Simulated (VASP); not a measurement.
# LiPb (Pm-3m) in VASP: a series of runs

One crystal, LiPb, is run at these levels: PBE; tasks: single point.

All numbers are computed with VASP 6.6.1; they aren't measurements. Logs are shortened: lines on timing, memory, paths and dates and some standing lists are left out, and cuts for length are marked.

## Step 1: Starting point

The structure is cubic, space group Pm-3m (No. 221). Conventional cell: a = 3.522 Å, b = 3.522 Å, c = 3.522 Å, α = 90.00°, β = 90.00°, γ = 90.00°. Around Li (site symmetry m-3m) lie 8 Pb at 3.05 Å. Pb (site symmetry m-3m) is surrounded by 8 Li at 3.05 Å.

## Step 2: Single point, PBE

INCAR

```
SYSTEM = LiPb
PREC = Accurate
ENCUT = 520
EDIFF = 1E-6
ISMEAR = 1
SIGMA = 0.1
LREAL = .FALSE.
LASPH = .TRUE.
NELM = 100
ALGO = Normal
ISIF = 2
LWAVE = .FALSE.
LCHARG = .FALSE.
GGA = PE
NBANDS = 16
```

KPOINTS

```
Automatic mesh
0
G
  6 6 6
  0 0 0
```

POSCAR

```
LiPb
1.0
    3.5220000000      0.0000000000      0.0000000000
    0.0000000000      3.5220000000      0.0000000000
    0.0000000000      0.0000000000      3.5220000000
Li Pb
1 1
Direct
    0.5000000000      0.5000000000      0.5000000000
    0.0000000000      0.0000000000      0.0000000000
```

Potentials or basis: VASP PAW PBE potentials, release 64 (Li_sv, Pb_d).

Launch:

```
$ cat potpaw_PBE.64/Li_sv/POTCAR potpaw_PBE.64/Pb_d/POTCAR > POTCAR
$ mpirun -np 1 vasp_std > vasp.out
```

OUTCAR:

```text
SYSTEM = LiPb
   PREC = Accurate
   ENCUT = 520
   EDIFF = 1E-6
   ISMEAR = 1
   LREAL = .FALSE.
   LASPH = .TRUE.
   NELM = 100
   ISIF = 2
   GGA = PE

 ion  position               nearest neighbor table
   1  0.500  0.500  0.500-   2 3.05   2 3.05   2 3.05   2 3.05   2 3.05   2 3.05   2 3.05   2 3.05

   2  0.000  0.000  0.000-   1 3.05   1 3.05   1 3.05   1 3.05   1 3.05   1 3.05   1 3.05   1 3.05

  LATTYP: Found a simple cubic cell.
 ALAT       =     3.5220000000

  Lattice vectors:

 A1 = (   3.5220000000,   0.0000000000,   0.0000000000)
 A2 = (   0.0000000000,   3.5220000000,   0.0000000000)
 A3 = (   0.0000000000,   0.0000000000,   3.5220000000)

Analysis of symmetry for initial positions (statically):
=====================================================================
 Subroutine PRICEL returns:
 Original cell was already a primitive cell.

 Routine SETGRP: Setting up the symmetry group for a
 simple cubic supercell.

 Subroutine GETGRP returns: Found 48 space group operations
 (whereof 48 operations were pure point group operations)
 out of a pool of 48 trial point group operations.

The static configuration has the point symmetry O_h .

Analysis of symmetry for dynamics (positions and initial velocities):
=====================================================================
 Subroutine PRICEL returns:
 Original cell was already a primitive cell.

 Routine SETGRP: Setting up the symmetry group for a
 simple cubic supercell.

 Subroutine GETGRP returns: Found 48 space group operations
 (whereof 48 operations were pure point group operations)
 out of a pool of 48 trial point group operations.

The dynamic configuration has the point symmetry O_h .

 Subroutine INISYM returns: Found 48 space group operations
 (whereof 48 operations are pure point group operations),
 and found     1 'primitive' translations

----------------------------------------------------------------------------------------

                                     Primitive cell

  volume of cell :      43.6886

  direct lattice vectors                    reciprocal lattice vectors
     3.522000000  0.000000000  0.000000000     0.283929585  0.000000000  0.000000000
     0.000000000  3.522000000  0.000000000     0.000000000  0.283929585  0.000000000
     0.000000000  0.000000000  3.522000000     0.000000000  0.000000000  0.283929585

  length of vectors
     3.522000000  3.522000000  3.522000000     0.283929585  0.283929585  0.283929585

  position of ions in fractional coordinates (direct lattice)
     0.500000000  0.500000000  0.500000000
     0.000000000  0.000000000  0.000000000

  ion indices of the primitive-cell ions
   primitive index   ion index
                 1           1
                 2           2

----------------------------------------------------------------------------------------

 KPOINTS: Automatic mesh

Automatic generation of k-mesh.
 Grid dimensions read from file:
 generate k-points for:    6    6    6

 Generating k-lattice:

  Cartesian coordinates                     Fractional coordinates (reciprocal lattice)
     0.047321598  0.000000000  0.000000000     0.166666667  0.000000000  0.000000000
     0.000000000  0.047321598  0.000000000     0.000000000  0.166666667  0.000000000
     0.000000000  0.000000000  0.047321598     0.000000000  0.000000000  0.166666667

  Length of vectors
     0.047321598  0.047321598  0.047321598

  Shift w.r.t. Gamma in fractional coordinates (k-lattice)
     0.000000000  0.000000000  0.000000000

 Subroutine IBZKPT returns following result:
 ===========================================

 Found     20 irreducible k-points:

 Following reciprocal coordinates:
            Coordinates               Weight
  0.000000  0.000000  0.000000      1.000000
  0.166667  0.000000  0.000000      6.000000
  0.333333  0.000000  0.000000      6.000000
  0.500000  0.000000  0.000000      3.000000
  0.166667  0.166667  0.000000     12.000000
  0.333333  0.166667  0.000000     24.000000
[... 12 lines left out ...]
  0.500000  0.500000  0.333333      6.000000
  0.500000  0.500000  0.500000      1.000000
   k-points           NKPTS =     20   k-points in BZ     NKDIM =     20   number of bands    NBANDS=     16
   number of dos      NEDOS =    301   number of ions     NIONS =      2
   total plane-waves  NPLWV =  21952
   dimension x,y,z NGX =    28 NGY =   28 NGZ =   28
   dimension x,y,z NGXF=    56 NGYF=   56 NGZF=   56
   ions per type =               1   1
   NGX,Y,Z   is equivalent  to a cutoff of  13.22, 13.22, 13.22 a.u.
   NGXF,Y,Z  is equivalent  to a cutoff of  26.43, 26.43, 26.43 a.u.
 SYSTEM =  LiPb
   PREC   = accura    normal or accurate (medium, high low for compatibility)
   ISTART =      0    job   : 0-new  1-cont  2-samecut
   ICHARG =      2    charge: 1-file 2-atom 10-const
   ISPIN  =      1    spin polarized calculation?
   LNONCOLLINEAR =      F non collinear calculations
   LSORBIT =      F    spin-orbit coupling
   LASPH  =      T    aspherical Exc in radial PAW
   ENCUT  =  520.0 eV  38.22 Ry    6.18 a.u.   6.55  6.55  6.55*2*pi/ulx,y,z
   NELM   =    100;   NELMIN=  2; NELMDL= -5     # of ELM steps
   EDIFF  = 0.1E-05   stopping-criterion for ELM
   LREAL  =      F    real-space projection
   EDIFFG = 0.1E-04   stopping-criterion for IOM
   NSW    =      0    number of steps for IOM
   IBRION =     -1    ionic relax: 0-MD 1-quasi-New 2-CG
   NFREE  =      0    steps in history (QN), initial steepest desc. (CG)
   ISIF   =      2    stress and relaxation
   ISYM   =      2    0-nonsym 1-usesym 2-fastsym
   POTIM  = 0.5000    time-step for ionic-motion
   TEBEG  =    0.0;   TEEND  =   0.0 temperature during run
   PSTRESS=    0.0 pullay stress
   NELECT =      17.0000    total number of electrons
   NUPDOWN=      -1.0000    fix difference up-down
   EMIN   =  10.00;   EMAX   =-10.00  energy-range for DOS
   EFERMI =   0.00;   METHOD = LEGACY
   ISMEAR =     1;   SIGMA  =   0.10  broadening in eV -4-tet -1-fermi 0-gaus
   EFERMI_NEDOS =   21; number of points for ismear=-14 and -15
   IALGO  =     38    algorithm
   IMIX   =      4    mixing-type and parameters
     AMIX     =   0.40;   BMIX     =  1.00
     AMIX_MAG =   1.60;   BMIX_MAG =  1.00
  volume/ion in A,a.u.               =      21.84       147.41
  Fermi-wavevector in a.u.,A,eV,Ry     =   1.195185  2.258572 19.435475  1.428467
  Thomas-Fermi vector in A             =   2.331157
   LORBIT       =      0    0 simple, 1 ext, 2 COOP (PROOUT), +10 PAW based schemes
   GGA     = PE    functional components
   LHFCALC =     F    Hartree Fock is set to
   AEXX    =    0.0000 exact exchange contribution
   IVDW    =     0    specifies the selected vdW correction
   LEPSILON=     F    determine dielectric tensor
   LRPA    =     F    only Hartree local field effects (RPA)
 non-spin polarized calculation
 Methfessel and Paxton  Order N= 1 SIGMA  =   0.10
  energy-cutoff  :      520.00
  volume of cell :       43.69
 maximum number of plane-waves:      1208
 NGX is ok and might be reduce to    28
   NGX = 13   NGY = 13   NGZ = 13

 number of electron      17.0000015 magnetization

 Free energy of the ion-electron system (eV)
  ---------------------------------------------------
  ext. energy  EPLUGINS =         0.00000000
  ---------------------------------------------------
  free energy    TOTEN  =        -6.04301810 eV

  energy without entropy =       -6.04122121  energy(sigma->0) =       -6.04241914

 E-fermi :   5.9189     XC(G=0):  -9.5295

 val. band max:        5.8855663455   @ k =   0.1667   0.1667   0.0000
 cond. band min:       5.9497934691   @ k =   0.5000   0.3333   0.3333
 fundamental gap:      0.0642271236
 Fermi energy:         5.9189199958

 k-point     1 :       0.0000    0.0000    0.0000
  band No.  band energies     occupation
      1     -41.0549      2.00000
      2     -11.2171      2.00000
      3     -11.2171      2.00000
      4     -10.9631      2.00000
      5     -10.9631      2.00000
      6     -10.9631      2.00000
[... 8 lines left out ...]
     15      18.5294      0.00000
     16      18.5294      0.00000

 k-point     2 :       0.1667    0.0000    0.0000
  band No.  band energies     occupation
      1     -41.0545      2.00000
      2     -11.2133      2.00000
      3     -11.1604      2.00000
      4     -10.9833      2.00000
      5     -10.9833      2.00000
      6     -10.9613      2.00000
[... 8 lines left out ...]
     15      17.0523      0.00000
     16      17.5990      0.00000

 k-point     3 :       0.3333    0.0000    0.0000
  band No.  band energies     occupation
      1     -41.0539      2.00000
      2     -11.2057      2.00000
      3     -11.0485      2.00000
      4     -11.0236      2.00000
      5     -11.0236      2.00000
      6     -10.9578      2.00000
[... 8 lines left out ...]
     15      15.8610      0.00000
     16      16.4924      0.00000

 k-point     4 :       0.5000    0.0000    0.0000
  band No.  band energies     occupation
      1     -41.0535      2.00000
      2     -11.2018      2.00000
      3     -11.0435      2.00000
      4     -11.0435      2.00000
      5     -10.9932      2.00000
      6     -10.9560      2.00000
[... 8 lines left out ...]
     15      15.1305      0.00000
     16      15.3143      0.00000

 k-point     5 :       0.1667    0.1667    0.0000
  band No.  band energies     occupation
      1     -41.0542      2.00000
      2     -11.1840      2.00000
      3     -11.1280      2.00000
      4     -11.0052      2.00000
      5     -10.9822      2.00000
      6     -10.9804      2.00000
[... 8 lines left out ...]
     15      16.5493      0.00000
     16      17.1984      0.00000

 k-point     6 :       0.3333    0.1667    0.0000
  band No.  band energies     occupation
      1     -41.0536      2.00000
      2     -11.1679      2.00000
      3     -11.0486      2.00000
      4     -11.0217      2.00000
      5     -11.0211      2.00000
      6     -10.9773      2.00000
[... 8 lines left out ...]
     15      16.1767      0.00000
     16      18.7306      0.00000

 k-point     7 :       0.5000    0.1667    0.0000
  band No.  band energies     occupation
      1     -41.0533      2.00000
      2     -11.1631      2.00000
      3     -11.0700      2.00000
      4     -11.0407      2.00000
      5     -10.9752      2.00000
      6     -10.9658      2.00000
[... 8 lines left out ...]
     15      16.9840      0.00000
     16      17.2746      0.00000

 k-point     8 :       0.3333    0.3333    0.0000
  band No.  band energies     occupation
      1     -41.0529      2.00000
      2     -11.1237      2.00000
      3     -11.0975      2.00000
      4     -11.0168      2.00000
      5     -11.0150      2.00000
      6     -10.9374      2.00000
[... 8 lines left out ...]
     15      18.1561      0.00000
     16      18.3366      0.00000

 k-point     9 :       0.5000    0.3333    0.0000
  band No.  band energies     occupation
      1     -41.0527      2.00000
      2     -11.1223      2.00000
      3     -11.1113      2.00000
      4     -11.0352      2.00000
      5     -11.0134      2.00000
      6     -10.8853      2.00000
[... 8 lines left out ...]
     15      18.1634      0.00000
     16      18.6777      0.00000
[... 96 lines left out ...]
 k-point    15 :       0.5000    0.3333    0.1667
  band No.  band energies     occupation
      1     -41.0524      2.00000
      2     -11.1200      2.00000
      3     -11.0621      2.00000
      4     -11.0479      2.00000
      5     -11.0384      2.00000
      6     -10.8821      2.00000
[... 8 lines left out ...]
     15      18.7854      0.00000
     16      19.8788      0.00000

 k-point    16 :       0.5000    0.5000    0.1667
  band No.  band energies     occupation
      1     -41.0521      2.00000
      2     -11.1459      2.00000
      3     -11.0595      2.00000
      4     -11.0595      2.00000
      5     -11.0296      2.00000
      6     -10.8338      2.00000
[... 8 lines left out ...]
     15      20.1868      0.00000
     16      20.5025      0.00000

 k-point    17 :       0.3333    0.3333    0.3333
  band No.  band energies     occupation
      1     -41.0521      2.00000
      2     -11.0914      2.00000
      3     -11.0906      2.00000
      4     -11.0906      2.00000
      5     -10.9309      2.00000
      6     -10.9309      2.00000
[... 8 lines left out ...]
     15      21.5877      0.00000
     16      21.5877      0.00000

 k-point    18 :       0.5000    0.3333    0.3333
  band No.  band energies     occupation
      1     -41.0518      2.00000
      2     -11.1154      2.00000
      3     -11.1152      2.00000
      4     -11.0885      2.00000
      5     -10.9289      2.00000
      6     -10.8666      2.00000
[... 8 lines left out ...]
     15      22.9278      0.00000
     16      23.1229      0.00000

 k-point    19 :       0.5000    0.5000    0.3333
  band No.  band energies     occupation
      1     -41.0515      2.00000
      2     -11.1414      2.00000
      3     -11.1129      2.00000
      4     -11.1129      2.00000
      5     -10.8969      2.00000
      6     -10.8313      2.00000
[... 8 lines left out ...]
     15      24.4874      0.00000
     16      24.5204      0.00000

 k-point    20 :       0.5000    0.5000    0.5000
  band No.  band energies     occupation
      1     -41.0513      2.00000
      2     -11.1393      2.00000
      3     -11.1393      2.00000
      4     -11.1393      2.00000
      5     -10.8301      2.00000
      6     -10.8301      2.00000
[... 8 lines left out ...]
     15      26.4730      0.00000
     16      26.4730      0.00000

------------------------ aborting loop because EDIFF is reached ----------------------------------------

  FORCE on cell =-STRESS in cart. coord.  units (eV):
  Direction    XX          YY          ZZ          XY          YZ          ZX
  --------------------------------------------------------------------------------------
  -------------------------------------------------------------------------------------
  Total        0.2996917      0.2996917      0.2996917      0.0000000      0.0000000      0.0000000
  in kB       10.9904948     10.9904948     10.9904948      0.0000000      0.0000000      0.0000000
  external PRESSURE =      10.9904948 kB  Pullay stress =       0.0000000 kB

 VOLUME and BASIS-vectors are now :
 -----------------------------------------------------------------------------
  energy-cutoff  :      520.00
  volume of cell :       43.69
      direct lattice vectors                 reciprocal lattice vectors
     3.522000000  0.000000000  0.000000000     0.283929585  0.000000000  0.000000000
     0.000000000  3.522000000  0.000000000     0.000000000  0.283929585  0.000000000
     0.000000000  0.000000000  3.522000000     0.000000000  0.000000000  0.283929585

 POSITION                                       TOTAL-FORCE (eV/Angst)
 -----------------------------------------------------------------------------------
      1.76100      1.76100      1.76100         0.000000      0.000000      0.000000
      0.00000      0.00000      0.00000         0.000000      0.000000      0.000000
 -----------------------------------------------------------------------------------
    total drift:                               -0.000000      0.000000      0.000000

  FREE ENERGIE OF THE ION-ELECTRON SYSTEM (eV)
  ---------------------------------------------------
  free  energy   TOTEN  =        -6.0430181011 eV

  energy  without entropy=       -6.0412212107  energy(sigma->0) =       -6.04241914
```

Run time: 9.1 s. Hardware: 1 thread of Intel Xeon Platinum 8375C at 2.90GHz (Ice Lake), shared host; peak memory 0.15 GiB.

What came out:

```
Free energy            : -6.0430 eV
Band gap on the k mesh : none (metal or under the smearing width)
```

Levels at points of the mesh, in eV from the Fermi level:
| k point | band 6 | band 7 | band 8 | band 9 | band 10 | band 11 |
| --- | --- | --- | --- | --- | --- | --- |
| (0.00, 0.00, 0.00) | -16.88 | -10.80 | 2.05 | 2.05 | 2.05 | 5.32 |
| (0.50, 0.00, 0.00) | -16.87 | -9.26 | -4.26 | 4.43 | 4.43 | 5.77 |
| (0.50, 0.50, 0.00) | -16.75 | -7.53 | -3.04 | -3.04 | 2.03 | 6.32 |
| (0.50, 0.50, 0.50) | -16.75 | -5.93 | -0.83 | -0.83 | -0.83 | 2.26 |

Caveat: the cutoff is under 1.25 times the usual one of these potentials, so pressure, stress and relaxed cells hold a basis-set (Pulay) error.

[end of part 1 of 2]
